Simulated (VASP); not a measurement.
# A VASP study of KScSe2 (PBE): structure first, properties next, part 5 of 5

What structure does KScSe2 take at this level, and what are its properties? The cell is invented: it takes the structure of a Materials Project entry for ScAgSe2 (space group 164 there), with some of its atoms replaced by other elements, volume scaled by an estimate. It may not be a known or stable phase.

VASP 6.6.1, plane waves and PAW; the level of theory is named at each step.

Still holding for the runs below: Spin-orbit coupling is off here; it would split degenerate levels, and it lifts a valence top of Se p states by about 0.1 eV.

So far, gap on the k-mesh (eV): step 2 (rough relaxation of the start cell) 1.45; step 3 (relaxing cell and atoms (PBE)) 1.41; step 4 (single point with fields (PBE)) 1.41; step 6 (total and projected DOS (PBE)) 1.42; step 8 (starting orbitals for the hybrid) 1.38.

## 9. Band structure (HSE06)

This step: HSE06; plane waves and PAW (Se, Sc_sv, K_sv); invented cell (VASP 6.6.1).

HSE06 mixes in a quarter of exact exchange at short range, at far higher cost; in semiconductors this cures much of the gap error, while metals seldom gain.

Contents of INCAR:

```
SYSTEM = KScSe2
PREC = Accurate
ENCUT = 400
EDIFF = 1E-06
NELM = 100
ISMEAR = -1
SIGMA = 0.05
LREAL = .FALSE.
ALGO = Normal
LHFCALC = .TRUE.
AEXX = 0.25
GGA = PE
HFSCREEN = 0.2
LASPH = .TRUE.
NBANDS = 22
PRECFOCK = Fast
LORBIT = 11
LWAVE = .FALSE.
LCHARG = .FALSE.
KPAR = 2
```

Contents of POSCAR:

```
KScSe2
1.0
    3.9936107685      0.0000000000      0.0000000000
   -1.9968053843      3.4585680172      0.0000000000
    0.0000000000      0.0000000000      7.7827775027
Se Sc K
2 1 1
Direct
    0.3333333300      0.6666666700      0.1935507779
    0.6666666700      0.3333333300      0.8064492221
    0.0000000000      0.0000000000      0.0000000000
    0.0000000000      0.0000000000      0.5000000000
```

Contents of KPOINTS:

```
Automatic mesh
0
Gamma
4 4 2
0 0 0
```

Contents of KPOINTS_OPT:

```
Line mode
6
Line-mode
Reciprocal
  0.00000000   0.00000000   0.00000000 GAMMA
  0.50000000   0.00000000   0.00000000 M

  0.50000000   0.00000000   0.00000000 M
  0.33333333   0.33333333   0.00000000 K

  0.33333333   0.33333333   0.00000000 K
  0.00000000   0.00000000   0.00000000 GAMMA

  0.00000000   0.00000000   0.00000000 GAMMA
  0.00000000   0.00000000   0.50000000 A

  0.00000000   0.00000000   0.50000000 A
  0.50000000   0.00000000   0.50000000 L

  0.50000000   0.00000000   0.50000000 L
  0.33333333   0.33333333   0.50000000 H

  0.33333333   0.33333333   0.50000000 H
  0.00000000   0.00000000   0.50000000 A

  0.50000000   0.00000000   0.50000000 L
  0.50000000   0.00000000   0.00000000 M

  0.33333333   0.33333333   0.00000000 K
  0.33333333   0.33333333   0.50000000 H
```

Potentials, in the order of the species: Se, Sc_sv and K_sv (PBE family, release 64).

The WAVECAR or CHGCAR of an earlier step is read.

Command:

```bash
$ mpirun -np 2 vasp_std
```

Output:

```text
[banner, memory and clock lines left out]
running    2 mpi-ranks, on    1 nodes
 distrk:  each k-point on    1 cores,    2 groups
 distr:  one band on    1 cores,    1 groups

 POSCAR found type information on POSCAR SeScK
 POSCAR found :  3 types and       4 ions
 LDA part: xc-table for (Slater+PW92), standard interpolation
 found WAVECAR, reading the header
 POSCAR, INCAR and KPOINTS ok, starting setup
 FFT: planning ... GRIDC
 FFT: planning ... GRID_SOFT
 FFT: planning ... GRID
 reading WAVECAR
 the WAVECAR file was read successfully
 initial charge from wavefunction
 entering main loop
       N       E                     dE             d eps       ncg     rms          rms(c)
DAV:   1    -0.247258736128E+02   -0.24726E+02   -0.82049E-01   470   0.123E+01    0.304E+00
DAV:   2    -0.246723532793E+02    0.53520E-01   -0.11787E-01   472   0.375E+00    0.191E+00
DAV:   3    -0.246703757787E+02    0.19775E-02   -0.26219E-02   482   0.182E+00    0.120E+00
DAV:   4    -0.246704828649E+02   -0.10709E-03   -0.25305E-03   534   0.341E-01    0.690E-01
DAV:   5    -0.246697976905E+02    0.68517E-03   -0.12244E-03   452   0.280E-01    0.365E-01
DAV:   6    -0.246697561684E+02    0.41522E-04   -0.36465E-04   494   0.101E-01    0.185E-01
DAV:   7    -0.246697235847E+02    0.32584E-04   -0.31587E-05   528   0.533E-02    0.993E-02
DAV:   8    -0.246697127548E+02    0.10830E-04   -0.91084E-06   458   0.282E-02    0.546E-02
DAV:   9    -0.246697100884E+02    0.26664E-05   -0.36433E-06   436   0.154E-02    0.300E-02
DAV:  10    -0.246697094602E+02    0.62823E-06   -0.12307E-06   310   0.973E-03
   1 F= -.24669709E+02 E0= -.24669709E+02  d E =-.143704E-10
 Start KPOINTS_OPT (optional k-point list driver)
k-point batch [1-8\54]
       N       E                     dE             ncg
DAV:   1    -0.107465820556E+04   -0.54758E+04      360
DAV:   2    -0.344018979023E+04   -0.23655E+04      374
DAV:   3    -0.372667900784E+04   -0.28649E+03      616
DAV:   4    -0.375148519620E+04   -0.24806E+02      496
DAV:   5    -0.375249607789E+04   -0.10109E+01      656
DAV:   6    -0.375253547265E+04   -0.39395E-01      488
DAV:   7    -0.375253721610E+04   -0.17434E-02      632
DAV:   8    -0.375253729169E+04   -0.75590E-04      546
DAV:   9    -0.375253729307E+04   -0.13803E-05      320
DAV:  10    -0.375253729314E+04   -0.69418E-07      308
[...]
k-point batch [49-54\54]
       N       E                     dE             ncg
DAV:   1     0.692079742666E+03   -0.67396E+04      264
DAV:   2    -0.911252290813E+03   -0.16033E+04      264
DAV:   3    -0.110068487085E+04   -0.18943E+03      458
DAV:   4    -0.111448303792E+04   -0.13798E+02      370
DAV:   5    -0.111506284324E+04   -0.57981E+00      480
DAV:   6    -0.111508532191E+04   -0.22479E-01      384
DAV:   7    -0.111508606326E+04   -0.74135E-03      498
DAV:   8    -0.111508608916E+04   -0.25902E-04      368
DAV:   9    -0.111508608989E+04   -0.72589E-06      266
```

Run time: 27 min. Hardware: 2 MPI ranks of AMD EPYC 7R43, shared host; peak memory 0.57 GiB.

OUTCAR, selected parts (step 9):

```text
   k-points           NKPTS =      8   k-points in BZ     NKDIM =     32   number of bands    NBANDS=     22

   NELECT =      32.0000    total number of electrons

  exchange ACFDT corr.  =         0.00000000  see jH, gK, PRB 81, 115126

 E-fermi :   2.7952

 k-point     1 :       0.0000    0.0000    0.0000
  band No.  band energies     occupation
    ...
     12      -0.2169      2.00000
     13      -0.2169      2.00000
     14       0.9205      2.00000
     15       1.5853      2.00000
     16       1.5853      2.00000
     17       4.4435      0.00000
     18       4.6731      0.00000
     19       4.6731      0.00000
     20       5.5715      0.00000
     21       6.4738      0.00000
    ...

 POSITION                                       TOTAL-FORCE (eV/Angst)
 -----------------------------------------------------------------------------------
     -0.00000      2.30571      1.50636         0.000000     -0.000000     -0.099580
      1.99681      1.15286      6.27641         0.000000      0.000000      0.099580
      0.00000      0.00000      0.00000        -0.000000      0.000000      0.000000
      0.00000      0.00000      3.89139        -0.000000      0.000000      0.000000
 -----------------------------------------------------------------------------------
    total drift:                                0.000000      0.000003     -0.000003

  FREE ENERGIE OF THE ION-ELECTRON SYSTEM (eV)
  ---------------------------------------------------
  free  energy   TOTEN  =       -24.6697094602 eV

  energy  without entropy=      -24.6697094602  energy(sigma->0) =      -24.66970946

[... 7 parts as in an earlier step ...]

[... 9 further parts left out ...]
```

The k-mesh is coarse for exact exchange; levels may shift by about 0.1 eV on a finer one.

This step gave:

| Item | Value |
| --- | --- |
| SCF cycles | 10 |
| free energy (TOTEN) | -24.67 eV |
| Fermi energy | 2.795 eV |
| least gap on mesh and path | 2.418 eV |
| least direct gap on mesh and path | 2.858 eV |

The electronic bands at the labelled points (eV, zero at the valence-band top; v1 is the highest filled band, c1 the lowest empty one):

```tsv
point	v4	v3	v2	v1	c1	c2	c3	c4
Γ	-1.80	-0.66	0.00	0.00	2.86	3.09	3.09	3.99
0.60 of the way	-2.42	-1.74	-0.97	-0.94	2.66	3.80	3.89	4.51
M	-2.03	-1.73	-1.64	-1.27	2.42	4.02	4.08	4.58
0.60 of the way	-2.49	-1.88	-1.73	-1.70	3.10	3.94	3.94	4.54
K	-3.15	-1.89	-1.76	-1.76	3.37	3.92	3.92	4.50
0.60 of the way	-1.99	-1.78	-0.84	-0.69	3.04	3.41	3.71	4.40
Γ	-1.80	-0.66	0.00	0.00	2.86	3.09	3.09	3.99
0.40 of the way	-1.79	-0.98	-0.03	-0.03	3.09	3.09	3.09	4.23
A	-1.77	-1.59	-0.09	-0.09	3.11	3.11	3.40	4.87
0.60 of the way	-2.12	-1.71	-1.01	-0.98	2.67	3.82	3.88	4.26
L	-1.78	-1.72	-1.67	-1.33	2.52	4.03	4.12	4.99
0.60 of the way	-2.40	-2.00	-1.77	-1.69	3.15	3.94	3.96	4.44
H	-3.12	-2.15	-1.78	-1.78	3.47	3.87	3.87	4.63
0.40 of the way	-2.15	-2.02	-1.51	-1.06	3.26	3.35	4.01	4.39
A	-1.77	-1.59	-0.09	-0.09	3.11	3.11	3.40	4.87
jump to L	-1.78	-1.72	-1.67	-1.33	2.52	4.03	4.12	4.99
0.40 of the way	-1.86	-1.69	-1.69	-1.31	2.49	4.03	4.11	4.77
M	-2.03	-1.73	-1.64	-1.27	2.42	4.02	4.08	4.58
jump to K	-3.15	-1.89	-1.76	-1.76	3.37	3.92	3.92	4.50
0.40 of the way	-3.14	-1.98	-1.77	-1.77	3.41	3.90	3.90	4.54
H	-3.12	-2.15	-1.78	-1.78	3.47	3.87	3.87	4.63
```

Of the projections kept (Se, Sc, K), the largest for each band there; the rest of the weight can lie on other orbitals:

```tsv
point	v4	v3	v2	v1	c1	c2	c3	c4
Γ	Se 0.65	Se 0.95	Se 0.96	Se 0.96	Sc 0.86	Sc 0.97	Sc 0.97	Sc 0.49
M	Se 0.74	Se 0.68	Se 0.90	Se 0.91	Sc 0.89	Sc 0.99	Sc 0.96	Sc 0.75
K	Se 0.81	Se 0.87	Se 0.77	Se 0.77	Sc 0.95	Sc 0.92	Sc 0.92	Sc 0.87
Γ	Se 0.65	Se 0.95	Se 0.96	Se 0.96	Sc 0.86	Sc 0.97	Sc 0.97	Sc 0.49
A	Se 0.64	Se 0.93	Se 0.96	Se 0.96	Sc 0.97	Sc 0.97	Sc 0.91	Se 0.49
L	Se 0.73	Se 0.92	Se 0.68	Se 0.91	Sc 0.90	Sc 0.99	Sc 0.98	K 0.74
```

The electronic bands as a text plot (rows in eV, shown from -4.1 to 4.0 only):

```
    3.8 |+   ++    ++++++  ++  +      +++    ++++      ++     +++
    3.5 |  ++         +  ++++     +++++        ++++++    +    +++
    3.1 |++         ++ +++++++++++++++        +    +++++++
    2.8 |++++++    +         ++++     +++    +
    2.5 |      ++++                      ++++             ++++
    2.1 |
    1.8 |
    1.4 |
    1.1 |
    0.8 |
    0.4 |
    0.1 |*                     ***
   -0.2 | *                  **   ****                 ***
   -0.6 |****              *****    ***                **
   -0.9 |    **            **   *     ***          ****
   -1.3 |      ****      **      *  **   ***           ** ****
   -1.6 |  ****************       ************** *************
   -1.9 |**     ********************     **************  ********
   -2.3 |    ***   *         **     ** **     ***  **  **       *
   -2.6 |  **       *  ******                    **
   -2.9 |    ***     *   **           *        *     **
   -3.3 |    ** *************      ******************************
   -3.6 |  **        * **    **  **           *  **
   -4.0 |**    ******          **        *****            ****
         Γ       M   K         Γ   A       L    H       A|L M|K H
```

Force by atom:

```tsv
atom	x (eV/Å)	y (eV/Å)	z (eV/Å)	size
Se1	0.0000	0.0000	-0.0996	0.0996
Se2	0.0000	0.0000	0.0996	0.0996
Sc3	0.0000	0.0000	0.0000	0.0000
K4	0.0000	0.0000	0.0000	0.0000
```

The gap moves by +1.01 eV against PBE, which ran on another mesh.

## 10. What came out

```yaml
relaxed_volume: 26.87 Å³/atom
relaxed_conventional_cell_a_b_c: 3.994, 3.994, 7.783 Å; angles 90.0, 90.0, 120.0°
space_group_after_relaxing_within_0p02_a: P-3m1 (No. 164)
band_gap: 1.41 eV, indirect (least direct gap of that run 1.79 eV)
gap_among_the_points_of_the_dos_mesh_alone_an_upper_bound: 1.42 eV
band_gap_tb_mbj: 2.17 eV, indirect (least direct gap of that run 2.61 eV)
band_gap_hse06: 2.42 eV, indirect (least direct gap of that run 2.86 eV)
```

What this shows: With PBE, KScSe2 relaxes to 26.87 Å³/atom in space group P-3m1 (held by the symmetry of the run) and has an indirect gap of 1.41 eV (2.42 eV with HSE06). Bands along the symmetry lines (PBE): The path shows an indirect gap of 1.41 eV (valence top at Γ, conduction bottom at M). The least direct gap is 1.79 eV. Band structure (TB-mBJ): On this path the gap is indirect, 2.17 eV, with the valence top at Γ and the conduction bottom at M. The least direct gap is 2.61 eV. Band structure (HSE06): The path shows an indirect gap of 2.42 eV (valence top at Γ, conduction bottom at M). The least direct gap is 2.86 eV. The other levels ran on the cell relaxed with PBE, and without spin-orbit coupling unless named. Semilocal functionals usually underestimate gaps. Spin-orbit coupling is left out; it would split some degenerate bands. No search among competing phases was made. All values are for a static lattice at zero temperature.

[Lines on the potential files, build, host, timing and source positions are cut from VASP's logs without a mark.]

[Logs are printed without paths, hosts, clocks, repeated set-up lines and the standing remarks that a program may print on its own settings, such as how far it seeks lower states.]

[Hosts, paths, dates, database ids (printed as entryN), source tags and the programs' standing remarks are cut or masked in the printed files.]

[A measured line is paired with the nearest computed mode of its activity, which favours agreement.]

[In band tables of VASP the shares of atoms and orbitals are scaled to a sum of 1 inside the atoms' spheres.]
